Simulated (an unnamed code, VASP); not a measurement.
## PIr2: VASP beside the unnamed code

Wanted: the spread between two codes on one cell, functional and k mesh. The cell is taken from a series of VASP runs on this material, whose earlier steps may have relaxed, scaled or displaced it; both programs get it as it stands.

Method: plane waves, with VASP 6.6.1 beside it; relaxation of cell and atoms at PBEsol, spin-orbit coupling, in the unnamed code.

## 1. The structure

The structure is cubic, space group Fm-3m (No. 225). The conventional cell has a = 5.535 Å, b = 5.535 Å, c = 5.535 Å, α = 90.00°, β = 90.00°, γ = 90.00°. Nearest to Ir lie 4 P at 2.40 Å. Nearest to P lie 8 Ir at 2.40 Å. Farther neighbours are not listed.

## 2. The unnamed code: relaxation of cell and atoms, PBEsol, spin-orbit coupling

The unnamed code runs on its fully relativistic PAW (standard-fr) files.

The relaxed volume is the usual yardstick between codes: its relative difference is about their pressure difference at one cell divided by the bulk modulus.

Contents of input.yaml:

```yaml
crystal:
  lattice:
    - [0.0, 2.7675, 2.7675]
    - [2.7675, 0.0, 2.7675]
    - [2.7675, 2.7675, 0.0]
  atoms:
    - { symbol: Ir, position: [0.75, 0.75, 0.75] }
    - { symbol: Ir, position: [0.25, 0.25, 0.25] }
    - { symbol: P, position: [0.0, 0.0, 0.0] }
hamiltonian:
  xc: pbesol
  pseudopotentials: { kind: paw_fr }
magnetization:
  noncollinear: true
  spin_orbit: true
kpoints:
  mp_grid: { grid: [8, 8, 8] }
scf:
  occupations: { method: methfessel_paxton, width: 0.1 }
relax:
  f_tol: 0.01
  max_steps: 60
  cell: { stress_tol: 0.05 }
output:
  forces: true
  stress: true
```

Run with:

```
$ dft run input.yaml --threads 4 --pin off --max-ram 9216MiB --backend cpu --events-out ev --progress --plain --runs-dir out
```

Numbers of over 12 decimals in the logs are rounded to 6 here.

The program printed:

```text
Engine: dft, aarch64-unknown-linux-gnu
Pseudopotentials: kind: paw_fr
Pseudopotential: Ir, paw_fr, valence charge 17, recommended cutoff 420 eV (normal), Ir.paw#standard-fr
Pseudopotential: P, paw_fr, valence charge 5, recommended cutoff 420 eV (normal), P.paw#standard-fr
Functional definition: PBEsol
  exchange = pbesol_x
  correlation = pbesol_c
non-collinear run that drives no moment, with spin-orbit: no starting moment large enough to seed its density (crystal.atoms[].spin), no starting occupations that ask for one, no magnetisation constraint and no magnetic field, so the semilocal B_xc is pinned to zero
Crystal: 3 atoms, lattice volume = 42.393 Å³
Basis set: ecut = 420 eV, 869 PW (Γ), exchange–correlation on 54×54×54 points (8 copies of the dense FFT grid, shifted against one another)
Bands: 48, of which v1, the nominal top of the filled ones, is band 39 counted from 1 (38 counted from 0)
Symmetry: 48 space group operations + 48 with time reversal
Magnetic group: BNS 225.117 (UNI 1619), of the structure as read, at distance tolerance 3.5e-5 Å
k-points: 29 of 512
Projection manifold: j_resolved (fully-relativistic pseudo-atomic orbitals)
Non-local potential: Ir, projectors of the file, l = 0: 3, l = 1: 4, l = 2: 4, l = 3: 2
Non-local potential: P, projectors of the file, l = 0: 2, l = 1: 4, l = 2: 4
PAW form: soft (Blöchl's): semilocal exchange-correlation on the pseudo side does not see the compensation charge
PAW frozen core: Ir, regenerated for the run's functional, and the local potential with it (the file was generated under x = pbe(κ = 0.804, μ = 0.219515), c = pbe(β = 0.066725))
PAW frozen core: P, regenerated for the run's functional, and the local potential with it (the file was generated under x = pbe(κ = 0.804, μ = 0.219515), c = pbe(β = 0.066725))
PAW one-centre angular grid: Ir, 590 points (default); XC on 64 Gauss nodes
PAW one-centre angular grid: P, 110 points (default); XC on 64 Gauss nodes
Initial density: superposition of atomic densities (chi_scale 0.1, normalization cell, long waves kept (reshape's long-wave potential 0.00 eV rms))
Initial wavefunctions: pseudopotential atomic-orbital guess
Functional: x = pbesol(κ = 0.804, μ = 0.123457), c = pbesol(β = 0.046)
SCF iter   1: F=—  HF=-24401.990487 eV  |F-HF|=—  |Δ(HF+E_count)|=         —  Δρ=4.64e-2  dr2=4.34e-1  dr2_m=0.00e0 (ungated)  ethr=3.10e-3  |M|=0.00e0 ∫|m|=0.00e0 μB  |m|>n=0.0e0 m-floor=0.0e0 τ_xc=0.0e0  β_m=0.30  ⟨swp⟩=6.8  Hψ=3205  notcnv=0
preconditioner: auto → none  [insulator: Δε(μ)=0.129 eV  Ē_g=8.676 eV  σ=0.100 eV  W_gap=0.85  n_scr=14 (ndim 8)  ℏωp=27.4 eV  f_vac=0.000  D(μ)=0.55/eV (n_scr^D=0)  ε∞_Penn≈10.9]
SCF iter   2: F=—  HF=-24401.885580 eV  |F-HF|=—  |Δ(HF+E_count)|=   1.05e-1  S|Δr|=    0.00e0  Δρ=3.13e-2  dr2=1.89e-1  dr2_m=0.00e0 (ungated)  ethr=1.11e-3  |M|=0.00e0 ∫|m|=0.00e0 μB  |m|>n=0.0e0 m-floor=0.0e0 τ_xc=0.0e0  β_m=0.59  ⟨swp⟩=1.2  Hψ=825  notcnv=0  defer=12
SCF iter   3: F=—  HF=-24401.807624 eV  |F-HF|=—  |Δ(HF+E_count)|=   7.80e-2  S|Δr|=    0.00e0  Δρ=1.90e-3  dr2=7.89e-4  dr2_m=0.00e0 (ungated)  ethr=4.83e-4  |M|=0.00e0 ∫|m|=0.00e0 μB  |m|>n=0.0e0 m-floor=0.0e0 τ_xc=0.0e0  β_m=0.76  ⟨swp⟩=2.0  Hψ=1044  notcnv=0  defer=32
SCF iter   4: F=—  HF=-24401.807823 eV  |F-HF|=—  |Δ(HF+E_count)|=   1.99e-4  S|Δr|=    0.00e0  Δρ=1.70e-3  dr2=1.60e-3  dr2_m=0.00e0 (ungated)  ethr=2.02e-6  |M|=0.00e0 ∫|m|=0.00e0 μB  |m|>n=0.0e0 m-floor=0.0e0 τ_xc=0.0e0  β_m=0.76  ⟨swp⟩=2.2  Hψ=1213  notcnv=0  defer=32
SCF iter   5: F=—  HF=-24401.807380 eV  |F-HF|=—  |Δ(HF+E_count)|=   4.43e-4  S|Δr|=    0.00e0  Δρ=2.31e-4  dr2=2.53e-5  dr2_m=0.00e0 (ungated)  ethr=2.02e-6  |M|=0.00e0 ∫|m|=0.00e0 μB  |m|>n=0.0e0 m-floor=0.0e0 τ_xc=0.0e0  β_m=0.71  ⟨swp⟩=2.7  Hψ=1163  notcnv=0  defer=32
SCF iter   6: F=—  HF=-24401.807370 eV  |F-HF|=—  |Δ(HF+E_count)|=   1.01e-5  S|Δr|=    0.00e0  Δρ=7.56e-5  dr2=3.25e-6  dr2_m=0.00e0 (ungated)  ethr=6.48e-8  |M|=0.00e0 ∫|m|=0.00e0 μB  |m|>n=0.0e0 m-floor=0.0e0 τ_xc=0.0e0  β_m=0.66  ⟨swp⟩=2.0  Hψ=961  notcnv=0  defer=32
SCF iter   7: F=—  HF=-24401.807369 eV  |F-HF|=—  |Δ(HF+E_count)|=   8.64e-7  S|Δr|=    0.00e0  Δρ=2.03e-5  dr2=2.33e-7  dr2_m=0.00e0 (ungated)  ethr=8.32e-9  |M|=0.00e0 ∫|m|=0.00e0 μB  |m|>n=0.0e0 m-floor=0.0e0 τ_xc=0.0e0  β_m=0.80  ⟨swp⟩=2.2  Hψ=911  notcnv=0  defer=32
SCF iter   8: F=-24401.807369 eV  HF=-24401.807369 eV  |F-HF|=2.46e-9  |Δ(HF+E_count)|=   6.04e-8  S|Δr|=    0.00e0  Δρ=2.36e-6  dr2=3.04e-9  dr2_m=0.00e0 (ungated)  ethr=2.56e-10  |M|=0.00e0 ∫|m|=0.00e0 μB  |m|>n=0.0e0 m-floor=0.0e0 τ_xc=0.0e0  ⟨swp⟩=4.0  Hψ=2220  notcnv=0
SCF 1 converged in 8 iterations: F = -24401.807369 eV  dr2 = 3.04e-9
  greatest PAW one-centre occupation: 1.000 electrons in one spin orbital (limit 2), on the Ir atom at site 1 (counted from 0), in its partial waves of l = 0
relax step   1: F+E_penalty+E_count = -24401.80736878 eV  Δ(F+E_penalty+E_count) = +0.000e0 eV  max|allowed force component| = 2.467e-17 eV/Å  Δτ_max = 0.0000 Å  P = -0.247 GPa  Ω = 42.393 Å³  (8 SCF iters, dr2 threshold 1.00e-7 eV, accepted)
[...]
relax step   2: F+E_penalty+E_count = -24401.80741127 eV  Δ(F+E_penalty+E_count) = -4.249e-5 eV  max|allowed force component| = 6.168e-17 eV/Å  Δτ_max = 0.0000 Å  P = +0.086 GPa  Ω = 42.346 Å³  energy of the carried Pulay correction = +1.884e-5 eV  (3 SCF iters, dr2 threshold 1.53e-7 eV, accepted)
[...]
relax step   3: F+E_penalty+E_count = -24401.80740970 eV  Δ(F+E_penalty+E_count) = +1.570e-6 eV  max|allowed force component| = 9.252e-17 eV/Å  Δτ_max = 0.0000 Å  P = +0.000 GPa  Ω = 42.358 Å³  energy of the carried Pulay correction = +1.397e-5 eV  (2 SCF iters, dr2 threshold 1.86e-8 eV, accepted)
[...]
relax step   4: F+E_penalty+E_count = -24401.80740179 eV  Δ(F+E_penalty+E_count) = +7.908e-6 eV  max|allowed force component| = 6.476e-17 eV/Å  Δτ_max = 0.0000 Å  P = +0.000 GPa  Ω = 42.358 Å³  stress off target by 7.03e-5 GPa  SCF on the basis re-selected at this cell (its energy is not comparable with the rows above)  (5 SCF iters)
basis re-selected at this cell: Δ(F+E_penalty+E_count) = +7.908e-6 eV, ΔP = -0.000 GPa vs the last step (what re-selecting the basis moved, of the pressure what is left beyond the Pulay correction that the steps carried, after the strain that the cell walked since its last selection, with what the two solves' SCF thresholds leave and, on support functions, any second-order correction that the steps lacked; it is no m [...]
SCF converged after 5 iterations
Stability not checked: this state was not tested for a lower state beside it, because cold or Methfessel-Paxton smearing, or corrected tetrahedra, fill the levels in a way that the test cannot read (fill_not_monotonic; see scf.lower_state_search)
Magnetization: |M| = 0.0000 μB,  M = (+0.0000, +0.0000, +0.0000) μB
Absolute magnetization: 0.0000 μB (∫|m|)
  site 0: m = (+0.0000, +0.0000, +0.0000) μB, |m| = 0.0000 μB  (R = 0.99 Å)
  site 1: m = (+0.0000, +0.0000, +0.0000) μB, |m| = 0.0000 μB  (R = 0.99 Å)
  site 2: m = (+0.0000, +0.0000, +0.0000) μB, |m| = 0.0000 μB  (R = 0.99 Å)
Free energy (F): -24401.807402 eV
Harris-Foulkes:  -24401.807402 eV  (|F-HF|=1.09e-11)
Internal energy: -24401.809513 eV  (E = F + TS)
E sigma→0 (E₀):  -24401.807930 eV
Entropy (-TS):   0.002111 eV (0.704 meV/atom)
Fermi energy:    20.614182 eV
--- Per-component energies (eV) ---
  E_band       = -273.292397
  E_kinetic    = 1328.941523
  E_local      = -2862.724633  (includes V_loc(G=0)·N_el)
  E_nonlocal   = 167.218963
  E_hartree    = 1115.411534
  E_xc         = -597.784550
  E_vxc        = -665.315226  (∫ρ·V_xc dr)
  E_paw        = -18781.930668  (= ΣΔE_a)
  E_vpaw       = -472.236375  (= ΣTr[D̂ρ^β])
  E_aug_tail   = 0.000139  (compensation charges beyond the density's cutoff)
  E_ewald      = -4771.528918
  E_core_change = 0.587098  (= ΣΔE_core)
  E_smearing   = 0.002111  (= −TS)
  E_closure    = 0.000000  (closes the sum)
  Σ components = -24401.807402   (vs F -24401.807402, Δ=0.00e0)
--- Forces (eV/Å), atoms counted from 1 ---
  atom   1  Ir    -0.00000000    -0.00000000    -0.00000000
  atom   2  Ir     0.00000000     0.00000000    -0.00000000
  atom   3  P      0.00000000    -0.00000000    -0.00000000
  max |Σ_I F_I| component: 7.40e-17 eV/Å
--- Stress (GPa, compression-positive) ---
        0.000070       0.000000      -0.000000
        0.000000       0.000070       0.000000
       -0.000000       0.000000       0.000070
  P = ⅓ Tr σ = 0.0001 GPa (0.001 kbar)
--- Relaxed structure (3 steps of the walk, 3 accepted, 1 SCFs on fresh bases) ---
  F+E_penalty+E_count = -24401.80740179 eV   max|allowed force component| = 6.476e-17 eV/Å   (the final SCF, on the basis selected at the relaxed cell)
  cell:  # Å, volume = 42.3580 Å³
    - [0, 2.766740, 2.766740]
    - [2.766740, 0, 2.766740]
    - [2.766740, 2.766740, 0]
  atoms:
    - { symbol: Ir, position: [0.75, 0.75, 0.75] }
    - { symbol: Ir, position: [0.25, 0.25, 0.25] }
    - { symbol: P, position: [0, 0, 0] }
```

Elapsed: 6 s, on 4 threads of Arm Neoverse V2, shared host; peak memory 0.52 GiB.

(Continued in part 2 of 2.)

[Lines on the potential files, build, host, timing and source positions are cut from VASP's logs without a mark.]

[Logs are printed without paths, hosts, clocks, repeated set-up lines and the standing remarks that a program may print on its own settings, such as how far it seeks lower states.]

[Hosts, paths, dates, database ids (printed as entryN), source tags and the programs' standing remarks are cut or masked in the printed files.]
